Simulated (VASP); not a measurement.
# TiSi12N16 (a cell with a defect) in VASP: a series of runs

The runs below take TiSi12N16 (a cell with a defect) through single point, relaxation of the atoms, with HSE06, PBE.

Program: VASP 6.6.1. These are calculated values, not measurements. Logs are shortened: lines on timing, memory, paths and dates and some standing lists are left out, and cuts for length are marked.

### 1 The cell of the first run

The cell holds a defect, 29 atoms: a = 7.663 Å, b = 7.663 Å, c = 5.852 Å, α = 90.00°, β = 90.00°, γ = 120.00°.

### 2 Single point, HSE06

The input, POSCAR:

```
TiSi12N16
1.0
    7.6633883300      0.0000000000      0.0000000000
   -3.8316941700      6.6366889800      0.0000000000
    0.0000000000      0.0000000000      5.8522780000
Si N Ti
12 16 1
Direct
    0.2297091600      0.8214449600      0.3750469800
    0.4072071400      0.2295008500      0.1288119000
    0.8206682000      0.5897461900      0.1285376500
    0.1770855700      0.4073931000      0.3760210000
    0.5904740600      0.7675580100      0.3757679600
    0.7679733800      0.1757161100      0.1295465100
    0.2297751400      0.8263745100      0.8792393800
    0.4015941100      0.2288984000      0.6240475800
    0.8260173700      0.5952355500      0.6238760800
    0.1716352700      0.4017524400      0.8806742100
    0.5964291000      0.7682632000      0.8805839000
    0.7680851900      0.1704626100      0.6253130800
    0.3325685300      0.6661347000      0.3784035000
    0.6651249700      0.3310291400      0.1261714300
    0.9679555100      0.6629689300      0.3721747600
    0.3014224400      0.9684795100      0.1311068000
    0.6621543600      0.6915885900      0.1321524800
    0.3353819600      0.3052541500      0.3725533100
    0.0297414600      0.3342374500      0.1324289000
    0.6961208000      0.0285637100      0.3733335600
    0.3325182200      0.6656297900      0.8765340400
    0.6653199100      0.3313784000      0.6280123600
    0.9650089800      0.6752102900      0.8794118700
    0.2899858000      0.9656919400      0.6239777100
    0.6752703800      0.7080512400      0.6250180200
    0.3223719400      0.2889140800      0.8794690000
    0.0327625100      0.3220686800      0.6251041500
    0.7075424900      0.0314145200      0.8807385100
   -0.0013644200     -0.0014131800     -0.2477457500
```

The input, INCAR.step1:

```
SYSTEM = TiSi12N16
  ALGO = Normal
  EDIFF = 1E-5
  ENCUT = 520
  GGA = PE
  GGA_COMPAT = .FALSE.
  ISIF = 2
  ISMEAR = -1
  ISYM = -1
  LASPH = .TRUE.
  LREAL = Auto
  LWAVE = .TRUE.
  NBANDS = 90
  NELM = 120
  PREC = Accurate
  SIGMA = 0.01
```

The input, INCAR.step2:

```
SYSTEM = TiSi12N16
  ALGO = Normal
  EDIFF = 1E-6
  ENCUT = 520
  GGA = PE
  GGA_COMPAT = .FALSE.
  HFSCREEN = 0.2079
  ISIF = 2
  ISMEAR = -1
  ISTART = 1
  ISYM = -1
  LASPH = .TRUE.
  LCHARG = .TRUE.
  LELF = .TRUE.
  LHFCALC = .TRUE.
  LREAL = Auto
  LVHAR = .TRUE.
  LWAVE = .FALSE.
  NBANDS = 90
  NELM = 120
  PREC = Accurate
  PRECFOCK = Fast
  SIGMA = 0.01
```

The input, KPOINTS:

```
explicit points
1
Reciprocal
  0.25000000   0.25000000   0.25000000 1
```

Potentials or basis: VASP PAW PBE potentials, release 64 (Si, N, Ti_sv).

The run is started by

```console
$ cat potpaw_PBE.64/Si/POTCAR potpaw_PBE.64/N/POTCAR potpaw_PBE.64/Ti_sv/POTCAR > POTCAR
$ cp INCAR.step1 INCAR
$ mpirun -np 1 vasp_std > vasp.out
$ cp INCAR.step2 INCAR
$ mpirun -np 1 vasp_std > vasp.out
```

OUTCAR:

```text
SYSTEM = TiSi12N16
   EDIFF = 1E-6
   ENCUT = 520
   GGA = PE
   HFSCREEN = 0.2079
   ISIF = 2
   ISMEAR = -1
   ISTART = 1
   ISYM = -1
   LASPH = .TRUE.
   LHFCALC = .TRUE.
   LREAL = Auto
   NELM = 120
   PREC = Accurate
   PRECFOCK = Fast

 ion  position               nearest neighbor table
   1  0.230  0.821  0.375-  13 1.73  16 1.73  24 1.75  15 1.75   7 2.90   7 2.95   4 2.99   5 2.99
                             9 3.06   2 3.07   3 3.08   8 3.08
   2  0.407  0.230  0.129-  14 1.72  18 1.73  16 1.74  26 1.75   8 2.90   8 2.95   3 2.99   6 2.99
                             7 3.05   1 3.07   4 3.08  10 3.08
   3  0.821  0.590  0.129-  15 1.73  14 1.73  17 1.74  23 1.75   9 2.90   9 2.95   2 2.99   6 2.99
                            11 3.05   5 3.08   1 3.08   7 3.09
   4  0.177  0.407  0.376-  19 1.73  13 1.73  18 1.74  27 1.75  10 2.90  10 2.95   5 2.98   1 2.99
                             8 3.05   2 3.08   6 3.08  12 3.09
   5  0.590  0.768  0.376-  13 1.72  17 1.73  20 1.74  25 1.75  11 2.90  11 2.95   4 2.98   1 2.99
                            12 3.05   6 3.07   3 3.08   9 3.08
   6  0.768  0.176  0.130-  14 1.73  20 1.73  28 1.75  19 1.75  12 2.90  12 2.95   3 2.99   2 2.99
                            10 3.05   5 3.07   4 3.08  11 3.08
   7  0.230  0.826  0.879-  16 1.75  24 1.76  21 1.76  23 1.76  29 2.79   1 2.90   1 2.95   2 3.05
                            10 3.06  11 3.06   8 3.07   9 3.08   3 3.09
   8  0.402  0.229  0.624-  18 1.75  24 1.75  26 1.76  22 1.76  29 2.79   2 2.90   2 2.95   4 3.05
                             9 3.05  12 3.06   7 3.07  10 3.07   1 3.08
   9  0.826  0.595  0.624-  15 1.75  25 1.76  23 1.76  22 1.77  29 2.79   3 2.90   3 2.95   8 3.05
                             1 3.06  12 3.06  11 3.07   7 3.08   5 3.08
  10  0.172  0.402  0.881-  19 1.75  26 1.76  27 1.76  21 1.77  29 2.79   4 2.90   4 2.95   6 3.05
                             7 3.06  11 3.06   8 3.07  12 3.08   2 3.08
  11  0.596  0.768  0.881-  17 1.75  28 1.75  25 1.76  21 1.77  29 2.78   5 2.90   5 2.95   3 3.05
                            10 3.06   7 3.06  12 3.07   9 3.07   6 3.08
  12  0.768  0.170  0.625-  20 1.75  28 1.76  27 1.76  22 1.76  29 2.78   6 2.90   6 2.95   5 3.05
                             8 3.06   9 3.06  11 3.07  10 3.08   4 3.09
  13  0.333  0.666  0.378-   5 1.72   1 1.73   4 1.73
  14  0.665  0.331  0.126-   2 1.72   6 1.73   3 1.73
  15  0.968  0.663  0.372-   3 1.73   9 1.75   1 1.75
  16  0.301  0.968  0.131-   1 1.73   2 1.74   7 1.75
  17  0.662  0.692  0.132-   5 1.73   3 1.74  11 1.75
  18  0.335  0.305  0.373-   2 1.73   4 1.74   8 1.75
[... 8 lines left out ...]
  27  0.033  0.322  0.625-   4 1.75  10 1.76  12 1.76
  28  0.708  0.031  0.881-   6 1.75  11 1.75  12 1.76
  29  0.999  0.999  0.752-  12 2.78  11 2.78   8 2.79   7 2.79  10 2.79   9 2.79

IMPORTANT INFORMATION: All symmetrisations will be switched off!
NOSYMM: (Re-)initialisation of all symmetry stuff for point group C_1.

----------------------------------------------------------------------------------------

                                     Primitive cell

  volume of cell :     297.6441

  direct lattice vectors                    reciprocal lattice vectors
     7.663388330  0.000000000  0.000000000     0.130490582  0.075338772  0.000000000
    -3.831694170  6.636688980  0.000000000     0.000000000  0.150677545  0.000000000
     0.000000000  0.000000000  5.852278000     0.000000000  0.000000000  0.170873632

  length of vectors
     7.663388330  7.663388339  5.852278000     0.150677545  0.150677545  0.170873632

  position of ions in fractional coordinates (direct lattice)
     0.229709160  0.821444960  0.375046980
     0.407207140  0.229500850  0.128811900
     0.820668200  0.589746190  0.128537650
     0.177085570  0.407393100  0.376021000
     0.590474060  0.767558010  0.375767960
     0.767973380  0.175716110  0.129546510
[... 21 lines left out ...]
     0.707542490  0.031414520  0.880738510
     0.998635580  0.998586820  0.752254250

[... 48 lines left out ...]
   IMIX   =      1    mixing-type and parameters
     AMIX     =   0.40;   BMIX     =  1.00
     AMIX_MAG =   1.60;   BMIX_MAG =  1.00
  volume/ion in A,a.u.               =      10.26        69.26
  Fermi-wavevector in a.u.,A,eV,Ry     =   1.273166  2.405935 22.054393  1.620952
  Thomas-Fermi vector in A             =   2.406005
   LORBIT       =      0    0 simple, 1 ext, 2 COOP (PROOUT), +10 PAW based schemes
   GGA     = PE    functional components
   LHFCALC =     T    Hartree Fock is set to
   PRECFOCK=fast      Normal, Fast or Accurate (Low or Medium for compatibility)
   ENCUT4O =  -1.0   cutoff for four orbital integrals eV
   NKREDX  =     1    reduce k-point grid by
   NKREDY  =     1    reduce k-point grid by
   NKREDZ  =     1    reduce k-point grid by
   AEXX    =    0.2500 exact exchange contribution
   HFSCREEN=    0.2079 screening length (either q_TF or 0.3 A-1)
   HFSCREENC=   0.2079 screening length for correlation (either q_TF or 0.3 A-1)
   ENCUTFOCK=  -1.0 apply spherical cutoff to Coloumb kernel
   IVDW    =     0    specifies the selected vdW correction
   LEPSILON=     F    determine dielectric tensor
   LRPA    =     F    only Hartree local field effects (RPA)
 non-spin polarized calculation
  energy-cutoff  :      520.00
  volume of cell :      297.64
 maximum number of plane-waves:      8005
 NGX is ok and might be reduce to    56
  NGX = 32; NGY = 32; NGZ = 24

 number of electron     139.9999993 magnetization

 Free energy of the ion-electron system (eV)
  ---------------------------------------------------
  ext. energy  EPLUGINS =         0.00000000
  ---------------------------------------------------
  free energy    TOTEN  =      -279.90953170 eV

  energy without entropy =     -279.90953170  energy(sigma->0) =     -279.90953170

 E-fermi :  10.7424     XC(G=0):  -9.1519

 val. band max:       10.3723722962   @ k =   0.2500   0.2500   0.2500
 cond. band min:      12.2976168925   @ k =   0.2500   0.2500   0.2500
 fundamental gap:      1.9252445963
 Fermi energy:        10.7424177265

 k-point     1 :       0.2500    0.2500    0.2500
  band No.  band energies     occupation
      1     -49.5475      2.00000
      2     -24.5471      2.00000
      3     -24.4352      2.00000
      4     -24.3723      2.00000
      5     -12.8480      2.00000
      6     -12.3492      2.00000
[... 74 lines left out ...]
     81      13.9707      0.00000
     82      14.0797      0.00000
 [bands above 82 left out]

------------------------ aborting loop because EDIFF is reached ----------------------------------------

  FORCE on cell =-STRESS in cart. coord.  units (eV):
  Direction    XX          YY          ZZ          XY          YZ          ZX
  --------------------------------------------------------------------------------------
  -------------------------------------------------------------------------------------
  Total      -13.4140746    -12.1485954      0.8455232     -0.1101464     -0.8042363     -0.4911839
  in kB      -72.2061271    -65.3942261      4.5513355     -0.5929029     -4.3290939     -2.6439755
  external PRESSURE =     -44.3496725 kB  Pullay stress =       0.0000000 kB

 VOLUME and BASIS-vectors are now :
 -----------------------------------------------------------------------------
  energy-cutoff  :      520.00
  volume of cell :      297.64
      direct lattice vectors                 reciprocal lattice vectors
     7.663388330  0.000000000  0.000000000     0.130490582  0.075338772  0.000000000
    -3.831694170  6.636688980  0.000000000     0.000000000  0.150677545  0.000000000
     0.000000000  0.000000000  5.852278000     0.000000000  0.000000000  0.170873632

 POSITION                                       TOTAL-FORCE (eV/Angst)
 -----------------------------------------------------------------------------------
     -1.38718      5.45167      2.19488        -0.022473     -0.029720      0.029094
      2.24121      1.52313      0.75384         0.002038     -0.009823     -0.028160
      4.02937      3.91396      0.75224        -0.024121      0.001721     -0.025017
     -0.20393      2.70374      2.20058         0.019650      0.001149      0.025497
      1.58398      5.09404      2.19910        -0.007775      0.012174      0.024861
      5.21199      1.16617      0.75814         0.023828      0.025456     -0.028955
[... 21 lines left out ...]
      5.30180      0.20849      5.15433        -0.041111      0.018800     -0.026503
      3.82665      6.62731      4.40240        -0.000234     -0.009204     -0.002602
 -----------------------------------------------------------------------------------
    total drift:                               -0.000520     -0.017364     -0.021141

  FREE ENERGIE OF THE ION-ELECTRON SYSTEM (eV)
  ---------------------------------------------------
  free  energy   TOTEN  =      -279.9095316974 eV

  energy  without entropy=     -279.9095316974  energy(sigma->0) =     -279.90953170
```

Run time: 3 min. Hardware: 1 thread of Intel Xeon 6975P-C (Granite Rapids), shared host; peak memory 0.57 GiB.

What came out:

```
Free energy   : -279.9095 eV
Pressure      : -4.4 GPa
Largest force : 0.073 eV/Å
```

Forces on the atoms (eV/Å):
```
Si  -0.022 -0.030  0.029
Si   0.002 -0.010 -0.028
Si  -0.024  0.002 -0.025
Si   0.020  0.001  0.025
Si  -0.008  0.012  0.025
Si   0.024  0.025 -0.029
Si  -0.039 -0.048 -0.036
Si  -0.003 -0.058  0.037
Si  -0.053  0.007  0.043
Si   0.057 -0.005 -0.043
Si  -0.006  0.055 -0.032
Si   0.030  0.054  0.038
N   -0.003  0.003 -0.011
N    0.006 -0.007  0.010
N   -0.041  0.002  0.021
N    0.007 -0.031 -0.006
N   -0.028  0.053 -0.009
N    0.028 -0.046  0.005
N    0.045 -0.003 -0.020
N   -0.004  0.030  0.008
N   -0.001 -0.003  0.025
N    0.006  0.004 -0.024
N    0.036 -0.060 -0.013
N    0.045 -0.018  0.023
N   -0.039 -0.038  0.009
N    0.040  0.040 -0.006
N   -0.032  0.058  0.014
N   -0.041  0.019 -0.027
Ti   0.000 -0.009 -0.003
```

Levels at points of the mesh, in eV from the Fermi level:
```csv
k point,band 68,band 69,band 70,band 71,band 72,band 73
"(0.25, 0.25, 0.25)",-5.06,-0.42,-0.37,1.56,1.88,2.16
```

Caveat: the PAW data sets were made with another functional, which shifts forces and pressure a little.

[end of part 1 of 2]
